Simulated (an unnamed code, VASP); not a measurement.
# Cross-check of Na8Sr4Li10Si26O65 (glassy 67SiO2-13Li2O-10Na2O-10SrO (mol %)) between VASP and the unnamed code

Aim: how closely do two programs agree when they are given the same cell, functional and k mesh? Of the first pair: The structure shown is the start of the unnamed-code relaxation below; VASP solves that cell, so the two are compared at the walk's first step.

Calculated with the unnamed code; plane waves, with VASP 6.6.1 beside it; PBE.

## (1) The starting structure

The cell holds 113 atoms: 26 Si, 10 Li, 8 Na, 4 Sr and 65 O. Its edges and angles: a = 11.474 Å, b = 11.474 Å, c = 11.474 Å, α = 90.0°, β = 90.0°, γ = 90.0°. As first built, before any earlier steps moved the atoms or strained the cell (in the runner's words): 113 atoms (26 Si, 10 Li, 8 Na, 4 Sr, 65 O) placed at random at 2.59 g/cm^3, melted at 4000 K for 10 ps at fixed volume with the Morse and Coulomb pair potential with partial charges (Pedone, Malavasi, Menziani, Cormack and Segre, J. Phys. Chem. B 110, 11780 (2006)). Quenched from 4000 K to 300 K at 25 K/ps and fixed volume, held 10 ps at zero pressure.

## (2) the unnamed code: relaxation, PBE

The unnamed code runs on its default PAW (the set named soft_2) files.

The two programs are compared at the cell with which this relaxation starts, whose forces are those of its first step.

input.yaml

```yaml
crystal:
  lattice:
    - [11.47424, 0.0, 0.0]
    - [0.0, 11.47424, 0.0]
    - [0.0, 0.0, 11.47424]
  atoms:
    - { symbol: Si, position: [0.207, 0.48364, 0.1234] }
    - { symbol: Si, position: [0.75251, 0.7774, 0.46974] }
    - { symbol: Si, position: [0.05329, 0.24248, 0.81756] }
    - { symbol: Si, position: [0.1718, 0.83606, 0.33171] }
    - { symbol: Si, position: [0.29516, 0.33169, 0.72052] }
    - { symbol: Si, position: [0.82319, 0.5283, 0.18689] }
    - { symbol: Si, position: [0.22508, 0.18086, 0.50032] }
    - { symbol: Si, position: [0.43228, 0.06717, 0.94825] }
    - { symbol: Si, position: [0.98233, 0.90604, 0.51739] }
    - { symbol: Si, position: [0.24722, 0.58884, 0.68634] }
    - { symbol: Si, position: [0.19126, 0.05078, 0.18219] }
    - { symbol: Si, position: [0.6831, 0.04202, 0.83556] }
    - { symbol: Si, position: [0.85196, 0.12415, 0.43143] }
    - { symbol: Si, position: [0.42941, 0.00976, 0.43644] }
    - { symbol: Si, position: [0.622, 0.15165, 0.58633] }
    - { symbol: Si, position: [0.9736, 0.43935, 0.99128] }
    - { symbol: Si, position: [0.19877, 0.4397, 0.39244] }
    - { symbol: Si, position: [0.55603, 0.38474, 0.7193] }
    - { symbol: Si, position: [0.7571, 0.93061, 0.253] }
    - { symbol: Si, position: [0.68503, 0.78825, 0.72964] }
    - { symbol: Si, position: [0.96992, 0.77242, 0.16076] }
    - { symbol: Si, position: [0.45393, 0.69067, 0.84394] }
    - { symbol: Si, position: [0.50933, 0.92132, 0.17732] }
    - { symbol: Si, position: [0.73271, 0.49346, 0.44791] }
    - { symbol: Si, position: [0.36088, 0.25974, 0.12342] }
    - { symbol: Si, position: [0.36576, 0.74766, 0.48492] }
    - { symbol: Li, position: [0.8788, 0.29524, 0.58246] }
    - { symbol: Li, position: [0.0038, 0.06765, 0.67669] }
    - { symbol: Li, position: [0.57351, 0.63804, 0.58198] }
    - { symbol: Li, position: [0.78075, 0.27619, 0.81807] }
[... 77 atom lines left out ...]
    - { symbol: O, position: [0.28998, 0.5883, 0.10716] }
    - { symbol: O, position: [0.72853, 0.63716, 0.45919] }
    - { symbol: O, position: [0.71244, 0.90172, 0.80265] }
    - { symbol: O, position: [0.55831, 0.05063, 0.89124] }
    - { symbol: O, position: [0.00946, 0.78958, 0.03633] }
    - { symbol: O, position: [0.40048, 0.80624, 0.88542] }
kpoints:
  mp_grid: { grid: [1, 1, 1] }
hamiltonian:
  xc: pbe
scf:
  occupations: { method: fermi_dirac, width: 0.05 }
output:
  forces: true
relax:
  f_tol: 0.05
  max_steps: 150
  cell: {}
```

Run with:

```bash
dft run input.yaml --threads 4 --pin off --max-ram 8192MiB --backend cpu --events-out ev --progress --plain --runs-dir out
```

Numbers of over 12 decimals in the logs are rounded to 6 here.

Log:

```text
Engine: dft, x86_64-unknown-linux-gnu
Pseudopotentials: kind: paw
Pseudopotential: Si, paw, valence charge 4, recommended cutoff 420 eV (normal), Si.paw
Pseudopotential: Li, paw, valence charge 3, recommended cutoff 420 eV (normal), Li.paw
Pseudopotential: Na, paw, valence charge 9, recommended cutoff 420 eV (normal), Na.paw
Pseudopotential: Sr, paw, valence charge 10, recommended cutoff 420 eV (normal), Sr.paw
Pseudopotential: O, paw, valence charge 6, recommended cutoff 420 eV (normal), O.paw
Functional definition: PBE
  parameter kappa = 0.804
  parameter beta = 0.066725
  exchange = pbe_x(kappa = kappa, mu = beta*pi^2/3)
  correlation = pbe_c(beta = beta)
Crystal: 113 atoms, lattice volume = 1510.678 Å³
Basis set: ecut = 420 eV, 29423 PW (Γ), exchange–correlation on 160×160×160 points (8 copies of the dense FFT grid, shifted against one another)
Bands: 431, of which v1, the nominal top of the filled ones, is band 318 counted from 1 (317 counted from 0)
Symmetry: 1 space group operations
Space group: P1 (ITA 1), of the structure as read, at distance tolerance 1.1e-4 Å
k-points: 1
Non-local potential: Si, projectors of the file, l = 0: 2, l = 1: 2, l = 2: 2
Non-local potential: Li, projectors of the file, l = 0: 3, l = 1: 2, l = 2: 1
Non-local potential: Na, projectors of the file, l = 0: 3, l = 1: 2, l = 2: 1
Non-local potential: Sr, projectors of the file, l = 0: 3, l = 1: 2, l = 2: 2
Non-local potential: O, projectors of the file, l = 0: 2, l = 1: 2, l = 2: 1
PAW form: soft (Blöchl's): semilocal exchange-correlation on the pseudo side does not see the compensation charge
PAW one-centre angular grid: Si, 110 points (default); XC on 64 Gauss nodes
PAW one-centre angular grid: Li, 110 points (default); XC on 64 Gauss nodes
PAW one-centre angular grid: Na, 110 points (default); XC on 64 Gauss nodes
PAW one-centre angular grid: Sr, 110 points (default); XC on 64 Gauss nodes
PAW one-centre angular grid: O, 110 points (default); XC on 64 Gauss nodes
Initial density: superposition of atomic densities (neutral atoms: chi_scale 0, normalization atom), corrected by the library's trained network
Initial wavefunctions: pseudopotential atomic-orbital guess
Functional: x = pbe(κ = 0.804, μ = 0.219515), c = pbe(β = 0.066725)
SCF iter   1: F=—  HF=-81649.212708 eV  |F-HF|=—  |Δ(HF+E_count)|=         —  Δρ=1.93e-3  dr2=7.81e-2  ethr=1.77e-3  ⟨swp⟩=7.0  Hψ=2164  notcnv=0  defer=67
preconditioner: auto → Resta (q_TF=auto, 2.362 Å⁻¹)  ε∞=2.9  [insulator: Δε(μ)=2.992 eV  Ē_g=16.809 eV  σ=0.050 eV  W_gap=1.00  n_scr=340 (ndim 8)  ℏωp=23.2 eV  f_vac=0.137  D(μ)=0.00/eV (n_scr^D=0)  ε∞_Penn≈2.9]
SCF iter   2: F=—  HF=-81649.214255 eV  |F-HF|=—  |Δ(HF+E_count)|=   1.55e-3  Δρ=1.02e-3  dr2=1.98e-2  ethr=1.23e-5  ⟨swp⟩=2.0  Hψ=691  notcnv=0  defer=102
SCF iter   3: F=—  HF=-81649.218807 eV  |F-HF|=—  |Δ(HF+E_count)|=   4.55e-3  Δρ=5.05e-4  dr2=5.55e-3  ethr=3.11e-6  ⟨swp⟩=2.0  Hψ=546  notcnv=0  defer=102
SCF iter   4: F=—  HF=-81649.219071 eV  |F-HF|=—  |Δ(HF+E_count)|=   2.64e-4  Δρ=1.51e-4  dr2=4.61e-4  ethr=8.72e-7  ⟨swp⟩=2.0  Hψ=556  notcnv=0  defer=102
SCF iter   5: F=—  HF=-81649.219253 eV  |F-HF|=—  |Δ(HF+E_count)|=   1.82e-4  Δρ=9.88e-5  dr2=1.30e-4  ethr=7.25e-8  ⟨swp⟩=2.0  Hψ=618  notcnv=0  defer=102
SCF iter   6: F=—  HF=-81649.219258 eV  |F-HF|=—  |Δ(HF+E_count)|=   5.67e-6  Δρ=2.74e-5  dr2=1.18e-5  ethr=2.05e-8  ⟨swp⟩=2.0  Hψ=585  notcnv=0  defer=102
SCF iter   7: F=—  HF=-81649.219084 eV  |F-HF|=—  |Δ(HF+E_count)|=   1.75e-4  Δρ=1.32e-5  dr2=2.56e-6  ethr=1.86e-9  ⟨swp⟩=2.0  Hψ=749  notcnv=0  defer=109
SCF iter   8: F=—  HF=-81649.219085 eV  |F-HF|=—  |Δ(HF+E_count)|=   1.86e-6  Δρ=6.37e-6  dr2=5.79e-7  ethr=4.02e-10  ⟨swp⟩=2.0  Hψ=618  notcnv=0  defer=109
SCF iter   9: F=-81649.219086 eV  HF=-81649.219086 eV  |F-HF|=3.45e-8  |Δ(HF+E_count)|=   2.92e-7  Δρ=2.37e-6  dr2=8.76e-8  ethr=1.57e-11  ⟨swp⟩=3.0  Hψ=1326  notcnv=0
SCF 1 converged in 9 iterations: F = -81649.219086 eV  dr2 = 8.76e-8
  greatest PAW one-centre occupation: 1.000 electrons in one spin orbital (limit 2), on the Li atom at site 35 (counted from 0), in its partial waves of l = 0
relax step   1: F+E_penalty+E_count = -81649.21908581 eV  Δ(F+E_penalty+E_count) = +0.000e0 eV  max|allowed force component| = 5.031e0 eV/Å  Δτ_max = 0.0000 Å  P = +5.494 GPa  Ω = 1510.678 Å³  (9 SCF iters, dr2 threshold 1.00e-7 eV, accepted)
Crystal: 113 atoms, lattice volume = 1496.703 Å³
Basis set: ecut = 420 eV, 29203 PW (Γ), exchange–correlation on 160×160×160 points (8 copies of the dense FFT grid, shifted against one another)
Initial density: handed on by an earlier stage of this run
Initial wavefunctions: those handed on with the density
iter 1 solved again at ethr=3.40e-4 eV; its pass at ethr=3.10e-3 eV (dr2=2.16e0 eV) is discarded
[...]
- { symbol: Si, position: [0.244846, 0.180410, 0.499844] }
    - { symbol: Si, position: [0.461415, 0.067984, 0.980352] }
    - { symbol: Si, position: [0.973390, 0.874245, 0.545272] }
    - { symbol: Si, position: [0.254412, 0.616194, 0.714980] }
    - { symbol: Si, position: [0.176779, 0.061741, 0.164930] }
    - { symbol: Si, position: [0.689197, 0.023471, 0.841431] }
    - { symbol: Si, position: [0.841286, 0.110327, 0.453132] }
    - { symbol: Si, position: [0.436615, 1.1909365997357906e-5, 0.440411] }
    - { symbol: Si, position: [0.617617, 0.126843, 0.596510] }
    - { symbol: Si, position: [0.972116, 0.444315, 0.994844] }
    - { symbol: Si, position: [0.191045, 0.415831, 0.381155] }
    - { symbol: Si, position: [0.551752, 0.367345, 0.699391] }
    - { symbol: Si, position: [0.759395, 0.938457, 0.273729] }
    - { symbol: Si, position: [0.685256, 0.773867, 0.732795] }
    - { symbol: Si, position: [0.954785, 0.785196, 0.154316] }
    - { symbol: Si, position: [0.472941, 0.695766, 0.850362] }
    - { symbol: Si, position: [0.517952, 0.903773, 0.192248] }
    - { symbol: Si, position: [0.730111, 0.492619, 0.427029] }
    - { symbol: Si, position: [0.366369, 0.262100, 0.131041] }
    - { symbol: Si, position: [0.338880, 0.759710, 0.496616] }
    - { symbol: Li, position: [0.836871, 0.295060, 0.607403] }
    - { symbol: Li, position: [0.026749, 0.185952, 0.572322] }
    - { symbol: Li, position: [0.557856, 0.641918, 0.577140] }
    - { symbol: Li, position: [0.786340, 0.266873, 0.842664] }
    - { symbol: Li, position: [0.601159, 0.666367, 0.076423] }
    - { symbol: Li, position: [0.225962, 0.089721, 0.926082] }
    - { symbol: Li, position: [0.725983965205, 0.504282, 0.674156] }
    - { symbol: Li, position: [0.720681, 0.554254, 0.895899] }
    - { symbol: Li, position: [0.933225, 0.392206, 0.442505] }
    - { symbol: Li, position: [0.394923, 0.516770, 0.537526] }
    - { symbol: Na, position: [0.015865, 0.272280, 0.263296] }
    - { symbol: Na, position: [1.052571, 0.475804, 0.643572] }
    - { symbol: Na, position: [0.465984, 0.308519, 0.416210] }
    - { symbol: Na, position: [0.425161, 0.454555, 0.944096] }
    - { symbol: Na, position: [0.000837931, 0.628098, 0.371328] }
    - { symbol: Na, position: [0.630312, 0.346222, 0.194134] }
    - { symbol: Na, position: [0.149732, 0.985644, 0.713888] }
    - { symbol: Na, position: [0.438129, 0.937383, 0.745381] }
    - { symbol: Sr, position: [0.959464, 0.714376, 0.833715] }
    - { symbol: Sr, position: [0.295750, 0.798145, 0.062867] }
    - { symbol: Sr, position: [0.968330, 0.037974, -0.00526513] }
    - { symbol: Sr, position: [0.449915, 0.566326, 0.281365] }
    - { symbol: O, position: [0.457977, 0.202215, 0.038892] }
    - { symbol: O, position: [0.782893, 0.069140, 0.329657] }
    - { symbol: O, position: [0.905074, 0.422525, 0.122005] }
    - { symbol: O, position: [0.087744, 0.122876, 0.844381] }
    - { symbol: O, position: [0.542683, 0.486543, 0.623459] }
    - { symbol: O, position: [0.078983, 0.466134, 0.447185] }
    - { symbol: O, position: [0.187234, 0.269010, 0.401716] }
    - { symbol: O, position: [0.558144, 0.614059, 0.929020] }
    - { symbol: O, position: [0.890564, 0.528863, 0.918344] }
    - { symbol: O, position: [0.425885, 0.350233, 0.771015] }
    - { symbol: O, position: [0.545529, 0.745709, 0.733228] }
    - { symbol: O, position: [0.365674, 0.610974, 0.803740] }
    - { symbol: O, position: [0.617050, 0.436677, 0.372820] }
    - { symbol: O, position: [0.555556, 0.043364, 0.502282] }
    - { symbol: O, position: [0.802203, 0.439083, 0.536959] }
    - { symbol: O, position: [0.652011, 0.948996, 0.183717] }
    - { symbol: O, position: [0.158732, 0.429010, 0.239396] }
    - { symbol: O, position: [0.872328, 0.892830, 0.205095] }
    - { symbol: O, position: [0.896459, 0.656549, 0.180523] }
    - { symbol: O, position: [0.798624, 0.101971, 0.870128] }
    - { symbol: O, position: [0.441982, 0.334988, 0.221196] }
    - { symbol: O, position: [0.697729, 0.538177, 0.132499] }
    - { symbol: O, position: [0.186588, 0.986035, 0.047085] }
    - { symbol: O, position: [0.923828, 0.221836, 0.443576] }
[...]
- { symbol: O, position: [0.076061, 0.875233, 0.451245] }
    - { symbol: O, position: [0.369697, 0.061123, 0.877837] }
    - { symbol: O, position: [0.295157, 0.583606, 0.121790] }
    - { symbol: O, position: [0.701357, 0.633808, 0.464612] }
    - { symbol: O, position: [0.720660, 0.879627, 0.823577] }
    - { symbol: O, position: [0.593364, 0.038482, 0.940292] }
    - { symbol: O, position: [-0.019718, 0.813831, 0.022759] }
    - { symbol: O, position: [0.411977, 0.809289, 0.901909] }
```

Wall time 13 min (4 threads of Intel Xeon Platinum 8275CL at 3.00GHz (Skylake/Cascade Lake), shared host); peak memory 2.2 GiB.

## (3) VASP: single point, PBE, start cell, pair 1

The same cell, functional, mesh and smearing now go to VASP, with its own data sets.

Lines of VASP's logs that name or quote its potential files are left out.

INCAR

```
SYSTEM = Na8Sr4Li10Si26O65
PREC = Accurate
ENCUT = 650
EDIFF = 1E-06
NELM = 120
ISMEAR = -1
SIGMA = 0.05
LREAL = Auto
ALGO = Normal
GGA = PE
NBANDS = 400
LORBIT = 11
LWAVE = .FALSE.
LCHARG = .FALSE.
ISIF = 2
LASPH = .TRUE.
GGA_COMPAT = .FALSE.
EFERMI = MIDGAP
NCORE = 4
```

POSCAR

```
Na8Sr4Li10Si26O65
1.0
   11.4742400000      0.0000000000      0.0000000000
    0.0000000000     11.4742400000      0.0000000000
    0.0000000000      0.0000000000     11.4742400000
Si Li Na Sr O
26 10 8 4 65
Direct
    0.2070028167      0.4836398751      0.1233981510
    0.7525117132      0.7774022506      0.4697391723
    0.0532932900      0.2424822908      0.8175617732
    0.1718022283      0.8360640879      0.3317082439
    0.2951568034      0.3316908135      0.7205183088
    0.8231917757      0.5282964275      0.1868881948
    0.2250780880      0.1808572943      0.5003207184
    0.4322813537      0.0671678473      0.9482458097
    0.9823308559      0.9060382213      0.5173937446
    0.2472233455      0.5888407424      0.6863373958
    0.1912632122      0.0507833199      0.1821907159
    0.6831040662      0.0420158546      0.8355586078
    0.8519605656      0.1241476560      0.4314272666
    0.4294140614      0.0097609951      0.4364384918
    0.6220019801      0.1516527456      0.5863307722
    0.9735982514      0.4393493600      0.9912813398
    0.1987669772      0.4396979669      0.3924442926
    0.5560281117      0.3847400786      0.7192981845
    0.7570958948      0.9306062972      0.2530015060
    0.6850301196      0.7882526424      0.7296430962
    0.9699204479      0.7724171710      0.1607601026
    0.4539298463      0.6906688373      0.8439426053
    0.5093322085      0.9213159216      0.1773189335
    0.7327108375      0.4934618763      0.4479076610
    0.3608779318      0.2597383356      0.1234242965
    0.3657584293      0.7476573612      0.4849210057
    0.8788033020      0.2952439552      0.5824612349
    0.0037998159      0.0676471819      0.6766896980
    0.5735107510      0.6380379005      0.5819819003
    0.7807488775      0.2761925844      0.8180672533
[... 77 atom lines left out ...]
    0.2899799900      0.5883004016      0.1071617815
    0.7285275539      0.6371576680      0.4591938115
    0.7124393424      0.9017242101      0.8026501102
    0.5583114873      0.0506264467      0.8912398555
    0.0094559640      0.7895773489      0.0363335611
    0.4004796832      0.8062407619      0.8854181192
```

KPOINTS

```
Automatic mesh
0
Gamma
1 1 1
0 0 0
```

PAW data sets: Si, Li_sv, Na_pv, Sr_sv and O (PBE family, release 64).

Run with:

```bash
mpirun -np 16 vasp_gam
```

Log:

```text
[banner, memory and clock lines left out]
running   16 mpi-ranks, on    1 nodes
[...]
LDA part: xc-table for (Slater+PW92), standard interpolation
 POSCAR, INCAR and KPOINTS ok, starting setup
[...]
entering main loop
       N       E                     dE             d eps       ncg     rms          rms(c)
DAV:   1     0.848241067352E+04    0.84824E+04   -0.38091E+05   800   0.196E+03
DAV:   2     0.231746922244E+03   -0.82507E+04   -0.77556E+04   928   0.498E+02
DAV:   3    -0.824586560720E+03   -0.10563E+04   -0.10351E+04   896   0.195E+02
DAV:   4    -0.895360169497E+03   -0.70774E+02   -0.70067E+02  1040   0.497E+01
[...]
DAV:  18    -0.781497845616E+03    0.10049E-04   -0.12163E-04  1080   0.247E-02    0.188E-02
DAV:  19    -0.781497842937E+03    0.26793E-05   -0.18020E-05   960   0.127E-02    0.755E-03
DAV:  20    -0.781497842722E+03    0.21514E-06   -0.82958E-06   936   0.801E-03
   1 F= -.78149784E+03 E0= -.78149784E+03  d E =-.132782E-11
```

Parts of OUTCAR (step 3):

```text
  Total       54.3580208     44.0040117     53.3930165     -6.5142265     -2.2158395      2.4299947
  in kB       57.6504138     46.6692761     56.6269605     -6.9087845     -2.3500499      2.5771763
[...]
7.01350      5.07160      4.71030        -1.829403     -0.519664     -0.823226
      6.04800      0.88020      5.98290        -1.140955     -1.387833     -0.586081
      9.20730      5.11890      6.36880         2.110205     -1.141279      1.215054
      7.47540     10.76460      1.86460         0.307634      0.745269     -0.812551
      2.02150      5.26390      2.94380        -2.046461     -0.397563     -1.046531
     10.05400     10.00870      2.22920        -1.499868      1.938230      0.470029
     10.24250      7.48840      2.02430         0.707667     -0.370435      0.604536
      8.93070      1.25310     10.36330         2.064523      1.110656      1.061712
      5.22110      3.55700      2.32570         3.102467      1.959571      2.307128
      7.92300      6.32570      1.59790        -0.847854     -0.346223     -0.437278
      2.14280     11.43110      0.62310        -0.517797     -0.992551     -2.029910
     10.49450      2.73590      4.78800         1.870429      3.900030     -0.801620
      3.05810      4.12210      0.93060         0.539144      0.014253     -0.965544
[...]
-----------------------------------------------------------------------------------
    total drift:                                0.001314     -0.016780     -0.002694

  FREE ENERGIE OF THE ION-ELECTRON SYSTEM (eV)
  ---------------------------------------------------
  free  energy   TOTEN  =      -781.4978427221 eV

  energy  without entropy=     -781.4978427221  energy(sigma->0) =     -781.49784272

[... 2 further parts left out ...]
[key lines of the parts left out:]
E-fermi :   3.5432
```

The run ends at a pressure of 5.36 GPa, with forces up to 5.7 eV/Å.

## (4) Differences

Known differences besides the potentials themselves: the data sets hold 636 valence electrons in the unnamed code (on its default PAW (the set named soft_2) files) and 620 in VASP; the cutoff is 420 eV in the unnamed code and 650 eV in VASP (PREC = Accurate, projectors in real space). Total energies have different zeros and are not compared.

Forces on 10 of the 113 atoms, those with the largest forces and the largest differences (eV/Å; atoms numbered as in POSCAR):

| atom | unnamed code x, y, z | VASP x, y, z |
| --- | --- | --- |
| Si13 | -3.500, -2.141, -2.206 | -3.552, -2.167, -2.208 |
| O57 | -1.829, 2.476, -3.279 | -1.865, 2.505, -3.332 |
| O69 | 3.055, 1.930, 2.263 | 3.102, 1.960, 2.307 |
| O72 | 1.835, 3.820, -0.787 | 1.870, 3.900, -0.802 |
| O80 | -1.371, -1.842, 0.929 | -1.446, -1.901, 0.972 |
| O96 | 4.891, 1.110, 0.820 | 4.958, 1.131, 0.840 |
| O97 | 4.088, -3.684, 1.192 | 4.103, -3.746, 1.196 |
| O107 | -1.668, -1.292, -1.911 | -1.740, -1.302, -1.975 |
| O112 | 1.447, 0.778, -5.031 | 1.477, 0.794, -5.104 |
| O113 | -2.040, 2.890, 1.610 | -2.065, 2.984, 1.619 |

The forces differ by 29 meV/Å r.m.s., which is 2.1 % of the r.m.s. force of 1.375 eV/Å (both taken over all components).

## (5) the unnamed code: relaxation, PBE

This run makes the geometry at which the two programs are then compared. The cell compared in this pair holds 1534.58 Å³, against 1510.68 Å³ for the pair before.

The structure compared here is the end of the unnamed-code relaxation.

This is the run of step 2 again, met here at its other cell.

(Continued in part 2 of 2.)

[Lines on the potential files, build, host, timing and source positions are cut from VASP's logs without a mark.]

[Logs are printed without paths, hosts, clocks, repeated set-up lines and the standing remarks that a program may print on its own settings, such as how far it seeks lower states.]

[Hosts, paths, dates, database ids (printed as entryN), source tags and the programs' standing remarks are cut or masked in the printed files.]

[VASP runs that did not converge can be left out without a line of their own.]
